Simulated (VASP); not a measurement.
# BiAu2 (Fd-3m) in VASP: single point with PBEsol

Aim: the single point of BiAu2 with PBEsol.

All numbers are computed with VASP 6.6.1; they aren't measurements. Logs are shortened: lines on timing, memory, paths and dates and some standing lists are left out, and cuts for length are marked.

## Step 1: The cell of the first run

It takes space group Fd-3m (No. 227, cubic). The conventional cell has a = 7.944 Å, b = 7.944 Å, c = 7.944 Å, α = 90.00°, β = 90.00°, γ = 90.00°. Bi (site symmetry -43m) has 12 Au at 3.29 Å and 4 Bi at 3.44 Å within 4.3 Å. Au (site symmetry -3m) has 6 Au at 2.81 Å and 6 Bi at 3.29 Å within 3.7 Å.

## Step 2: Single point, PBEsol

The input, POSCAR:

```
BiAu2
1.0
    0.0000000000      3.9722174803      3.9722174803
    3.9722174803      0.0000000000      3.9722174803
    3.9722174803      3.9722174803      0.0000000000
Bi Au
2 4
Direct
    0.5000000000      0.5000000000      0.5000000000
    0.7500000000      0.7500000000      0.7500000000
    0.1250000000      0.1250000000      0.1250000000
    0.6250000000      0.1250000000      0.1250000000
    0.1250000000      0.1250000000      0.6250000000
    0.1250000000      0.6250000000      0.1250000000
```

The input, INCAR.step1:

```
PREC = Accurate ; ENCUT = 520
EDIFF = 1E-6 ; ISMEAR = 0
SIGMA = 0.1 ; LREAL = F
LASPH = T ; NELM = 80
ALGO = Fast ; ISIF = 2
LWAVE = F ; LCHARG = T
LMAXMIX = 4 ; GGA = PS
NBANDS = 46
```

The input, KPOINTS.step1:

```
regular mesh
0
Gamma
  8 8 8
```

The input, INCAR.step2:

```
PREC = Accurate ; ENCUT = 520
EDIFF = 1E-6 ; ISMEAR = -5
SIGMA = 0.1 ; LREAL = F
LASPH = T ; NELM = 80
ALGO = Fast ; ISIF = 2
LWAVE = F ; LCHARG = F
LMAXMIX = 4 ; GGA = PS
LORBIT = 11 ; NEDOS = 1001
ICHARG = 11
```

The input, KPOINTS.step2:

```
regular mesh
0
Gamma
  12 12 12
```

Potentials or basis: VASP PAW PBE potentials, release 64 (Bi_d, Au).

Command:

```console
$ cat potpaw_PBE.64/Bi_d/POTCAR potpaw_PBE.64/Au/POTCAR > POTCAR
$ cp INCAR.step1 INCAR
$ cp KPOINTS.step1 KPOINTS
$ mpirun -np 1 vasp_std > vasp.out
$ cp INCAR.step2 INCAR
$ cp KPOINTS.step2 KPOINTS
$ mpirun -np 1 vasp_std > vasp.out
```

OUTCAR:

```text
PREC = Accurate
   ENCUT = 520
   EDIFF = 1E-6
   ISMEAR = -5
   LREAL = F
   LASPH = T
   NELM = 80
   ISIF = 2
   GGA = PS
   LORBIT = 11
   ICHARG = 11

 ion  position               nearest neighbor table
   1  0.500  0.500  0.500-   3 3.29   5 3.29   3 3.29   5 3.29   4 3.29   6 3.29   4 3.29   6 3.29
                             6 3.29   3 3.29   5 3.29   4 3.29   2 3.44   2 3.44   2 3.44   2 3.44
   2  0.750  0.750  0.750-   4 3.29   6 3.29   4 3.29   6 3.29   3 3.29   5 3.29   3 3.29   5 3.29
                             3 3.29   5 3.29   4 3.29   6 3.29   1 3.44   1 3.44   1 3.44   1 3.44
   3  0.125  0.125  0.125-   4 2.81   5 2.81   6 2.81   5 2.81   6 2.81   4 2.81   1 3.29   2 3.29
                             1 3.29   2 3.29   1 3.29   2 3.29
   4  0.625  0.125  0.125-   3 2.81   5 2.81   6 2.81   3 2.81   5 2.81   6 2.81   2 3.29   2 3.29
                             1 3.29   1 3.29   2 3.29   1 3.29
   5  0.125  0.125  0.625-   3 2.81   3 2.81   4 2.81   6 2.81   6 2.81   4 2.81   1 3.29   2 3.29
                             1 3.29   2 3.29   1 3.29   2 3.29
   6  0.125  0.625  0.125-   3 2.81   5 2.81   3 2.81   4 2.81   5 2.81   4 2.81   2 3.29   2 3.29
                             1 3.29   1 3.29   1 3.29   2 3.29

  LATTYP: Found a face centered cubic cell.
 ALAT       =     7.9444349606

  Lattice vectors:

 A1 = (   0.0000000000,   3.9722174803,   3.9722174803)
 A2 = (   3.9722174803,   0.0000000000,   3.9722174803)
 A3 = (   3.9722174803,   3.9722174803,   0.0000000000)

Analysis of symmetry for initial positions (statically):
=====================================================================
 Subroutine PRICEL returns:
 Original cell was already a primitive cell.

 Routine SETGRP: Setting up the symmetry group for a
 face centered cubic supercell.

 Subroutine GETGRP returns: Found 48 space group operations
 (whereof 24 operations were pure point group operations)
 out of a pool of 48 trial point group operations.

The static configuration has the point symmetry T_d .
 The point group associated with its full space group is O_h .

Analysis of symmetry for dynamics (positions and initial velocities):
=====================================================================
 Subroutine PRICEL returns:
 Original cell was already a primitive cell.

 Routine SETGRP: Setting up the symmetry group for a
 face centered cubic supercell.

 Subroutine GETGRP returns: Found 48 space group operations
 (whereof 24 operations were pure point group operations)
 out of a pool of 48 trial point group operations.

The dynamic configuration has the point symmetry T_d .
 The point group associated with its full space group is O_h .

 Subroutine INISYM returns: Found 48 space group operations
 (whereof 24 operations are pure point group operations),
 and found     1 'primitive' translations

----------------------------------------------------------------------------------------

                                     Primitive cell

  volume of cell :     125.3514

  direct lattice vectors                    reciprocal lattice vectors
     0.000000000  3.972217480  3.972217480    -0.125874276  0.125874276  0.125874276
     3.972217480  0.000000000  3.972217480     0.125874276 -0.125874276  0.125874276
     3.972217480  3.972217480  0.000000000     0.125874276  0.125874276 -0.125874276

  length of vectors
     5.617563833  5.617563833  5.617563833     0.218020642  0.218020642  0.218020642

  position of ions in fractional coordinates (direct lattice)
     0.500000000  0.500000000  0.500000000
     0.750000000  0.750000000  0.750000000
     0.125000000  0.125000000  0.125000000
     0.625000000  0.125000000  0.125000000
     0.125000000  0.125000000  0.625000000
     0.125000000  0.625000000  0.125000000

  ion indices of the primitive-cell ions
   primitive index   ion index
                 1           1
                 2           2
                 3           3
                 4           4
                 5           5
                 6           6

----------------------------------------------------------------------------------------

 KPOINTS: regular mesh

Automatic generation of k-mesh.
 Grid dimensions read from file:
 generate k-points for:   12   12   12

 Generating k-lattice:

  Cartesian coordinates                     Fractional coordinates (reciprocal lattice)
    -0.010489523  0.010489523  0.010489523     0.083333333  0.000000000  0.000000000
     0.010489523 -0.010489523  0.010489523     0.000000000  0.083333333  0.000000000
     0.010489523  0.010489523 -0.010489523     0.000000000  0.000000000  0.083333333

  Length of vectors
     0.018168387  0.018168387  0.018168387

  Shift w.r.t. Gamma in fractional coordinates (k-lattice)
     0.000000000  0.000000000  0.000000000

 TETIRR: Found    247 inequivalent tetrahedra from    10368

 Subroutine IBZKPT returns following result:
 ===========================================

 Found     72 irreducible k-points:

 Following reciprocal coordinates:
            Coordinates               Weight
  0.000000  0.000000  0.000000      1.000000
  0.083333  0.000000  0.000000      8.000000
  0.166667  0.000000  0.000000      8.000000
  0.250000  0.000000  0.000000      8.000000
  0.333333  0.000000  0.000000      8.000000
  0.416667  0.000000  0.000000      8.000000
[... 16 lines left out ...]
  0.500000  0.166667  0.000000     24.000000
 -0.416667  0.166667  0.000000     24.000000
 [... further k-points ...]
   k-points           NKPTS =     72   k-points in BZ     NKDIM =     72   number of bands    NBANDS=     44
   number of dos      NEDOS =   1001   number of ions     NIONS =      6
   total plane-waves  NPLWV =  74088
   dimension x,y,z NGX =    42 NGY =   42 NGZ =   42
   dimension x,y,z NGXF=    84 NGYF=   84 NGZF=   84
   ions per type =               2   4
   NGX,Y,Z   is equivalent  to a cutoff of  12.43, 12.43, 12.43 a.u.
   NGXF,Y,Z  is equivalent  to a cutoff of  24.86, 24.86, 24.86 a.u.
 SYSTEM =  unknown system
   PREC   = accura    normal or accurate (medium, high low for compatibility)
   ISTART =      0    job   : 0-new  1-cont  2-samecut
   ICHARG =     11    charge: 1-file 2-atom 10-const
   ISPIN  =      1    spin polarized calculation?
   LNONCOLLINEAR =      F non collinear calculations
   LSORBIT =      F    spin-orbit coupling
   LASPH  =      T    aspherical Exc in radial PAW
   ENCUT  =  520.0 eV  38.22 Ry    6.18 a.u.  10.44 10.44 10.44*2*pi/ulx,y,z
   NELM   =     80;   NELMIN=  2; NELMDL=  0     # of ELM steps
   EDIFF  = 0.1E-05   stopping-criterion for ELM
   LREAL  =      F    real-space projection
   EDIFFG = 0.1E-04   stopping-criterion for IOM
   NSW    =      0    number of steps for IOM
   IBRION =     -1    ionic relax: 0-MD 1-quasi-New 2-CG
   NFREE  =      0    steps in history (QN), initial steepest desc. (CG)
   ISIF   =      2    stress and relaxation
   ISYM   =      2    0-nonsym 1-usesym 2-fastsym
   POTIM  = 0.5000    time-step for ionic-motion
   TEBEG  =    0.0;   TEEND  =   0.0 temperature during run
   PSTRESS=    0.0 pullay stress
   NELECT =      74.0000    total number of electrons
   NUPDOWN=      -1.0000    fix difference up-down
   EMIN   =  10.00;   EMAX   =-10.00  energy-range for DOS
   EFERMI =   0.00;   METHOD = LEGACY
   ISMEAR =    -5;   SIGMA  =   0.10  broadening in eV -4-tet -1-fermi 0-gaus
   EFERMI_NEDOS =   21; number of points for ismear=-14 and -15
   IALGO  =     68    algorithm
   IMIX   =      4    mixing-type and parameters
     AMIX     =   0.40;   BMIX     =  1.00
     AMIX_MAG =   1.60;   BMIX_MAG =  1.00
  volume/ion in A,a.u.               =      20.89       140.99
  Fermi-wavevector in a.u.,A,eV,Ry     =   1.373333  2.595222 25.661164  1.886042
  Thomas-Fermi vector in A             =   2.498859
   LORBIT       =     11    0 simple, 1 ext, 2 COOP (PROOUT), +10 PAW based schemes
   GGA     = PS    functional components
   LHFCALC =     F    Hartree Fock is set to
   AEXX    =    0.0000 exact exchange contribution
   IVDW    =     0    specifies the selected vdW correction
   LEPSILON=     F    determine dielectric tensor
   LRPA    =     F    only Hartree local field effects (RPA)
 non-spin polarized calculation
 RMM-DIIS sequential band-by-band and
 Fermi weights with tetrahedron method with Bloechl corrections
  energy-cutoff  :      520.00
  volume of cell :      125.35
 maximum number of plane-waves:      3404
 NGX is ok and might be reduce to    42

 number of electron      73.9999985 magnetization

 Free energy of the ion-electron system (eV)
  ---------------------------------------------------
  ext. energy  EPLUGINS =         0.00000000
  ---------------------------------------------------
  free energy    TOTEN  =       -24.68558394 eV

  energy without entropy =      -24.68558394  energy(sigma->0) =      -24.68558394

 E-fermi :   9.0632     XC(G=0): -11.9771

 val. band max:        9.1443620237   @ k =   0.0000   0.0000   0.0000
 cond. band min:       9.0109556339   @ k =   0.1667   0.0000   0.0000
 fundamental gap:     -0.1334063898
 Fermi energy:         9.0631998903

 k-point     1 :       0.0000    0.0000    0.0000
  band No.  band energies     occupation
      1     -13.9614      2.00000
      2     -13.9614      2.00000
      3     -13.9614      2.00000
      4     -13.9429      2.00000
      5     -13.9429      2.00000
      6     -13.8720      2.00000
[... 36 lines left out ...]
     43      12.5870      0.00000
     44      12.5870      0.00000
[... 1040 lines left out ...]
      4     -13.9264      2.00000
      5     -13.9244      2.00000
      6     -13.8925      2.00000
[... 36 lines left out ...]
     43      14.2387      0.00000
     44      14.5751      0.00000

 [... further k-points ...]

------------------------ aborting loop because EDIFF is reached ----------------------------------------

  FORCE on cell =-STRESS in cart. coord.  units (eV):
  Direction    XX          YY          ZZ          XY          YZ          ZX
  --------------------------------------------------------------------------------------
  -------------------------------------------------------------------------------------
  Total       -0.2295873     -0.2295873     -0.2295873      0.0000000     -0.0000000     -0.0000000
  in kB       -2.9344683     -2.9344683     -2.9344683      0.0000000     -0.0000000     -0.0000000
  external PRESSURE =      -2.9344683 kB  Pullay stress =       0.0000000 kB

 VOLUME and BASIS-vectors are now :
 -----------------------------------------------------------------------------
  energy-cutoff  :      520.00
  volume of cell :      125.35
      direct lattice vectors                 reciprocal lattice vectors
     0.000000000  3.972217480  3.972217480    -0.125874276  0.125874276  0.125874276
     3.972217480  0.000000000  3.972217480     0.125874276 -0.125874276  0.125874276
     3.972217480  3.972217480  0.000000000     0.125874276  0.125874276 -0.125874276

 POSITION                                       TOTAL-FORCE (eV/Angst)
 -----------------------------------------------------------------------------------
      3.97222      3.97222      3.97222        -0.000000     -0.000000     -0.000000
      5.95833      5.95833      5.95833         0.000000      0.000000      0.000000
      0.99305      0.99305      0.99305        -0.000000      0.000000     -0.000000
      0.99305      2.97916      2.97916        -0.000000      0.000000     -0.000000
      2.97916      2.97916      0.99305        -0.000000      0.000000     -0.000000
      2.97916      0.99305      2.97916        -0.000000      0.000000     -0.000000
 -----------------------------------------------------------------------------------
    total drift:                               -0.000000     -0.000000      0.000000

  FREE ENERGIE OF THE ION-ELECTRON SYSTEM (eV)
  ---------------------------------------------------
  free  energy   TOTEN  =       -24.6855839383 eV

  energy  without entropy=      -24.6855839383  energy(sigma->0) =      -24.68558394

 total charge

# of ion       s       p       d       tot
------------------------------------------
    1        1.590   1.140   9.937  12.667
    2        1.590   1.140   9.937  12.667
    3        0.585   0.358   8.729   9.671
    4        0.585   0.358   8.729   9.671
    5        0.585   0.358   8.729   9.671
    6        0.585   0.358   8.729   9.671
--------------------------------------------------
tot          5.518   3.711  54.789  64.018
```

It took 4.4 min on 1 thread of Intel Xeon 6975P-C (Granite Rapids), shared host; peak memory 0.45 GiB.

Results:

```yaml
Valence_electrons_inside_the_program's_atomic_spheres: Bi 12.67; Au 9.67
```

Levels at points of the mesh, in eV from the Fermi level:
```csv
k point,band 34,band 35,band 36,band 37,band 38,band 39,band 40,band 41
"(0.00, 0.00, 0.00)",-1.57,-1.57,-1.57,0.08,0.08,0.08,0.18,2.19
"(0.50, 0.00, 0.00)",-1.89,-1.89,-1.57,0.38,0.69,0.69,2.28,3.53
"(0.50, 0.50, 0.00)",-3.08,-1.40,-1.40,1.33,1.33,3.08,3.08,3.34
```

Caveat: the PAW data sets were made with another functional, which shifts forces and pressure a little; spin-orbit coupling is left out, which moves the levels of the heavy elements.
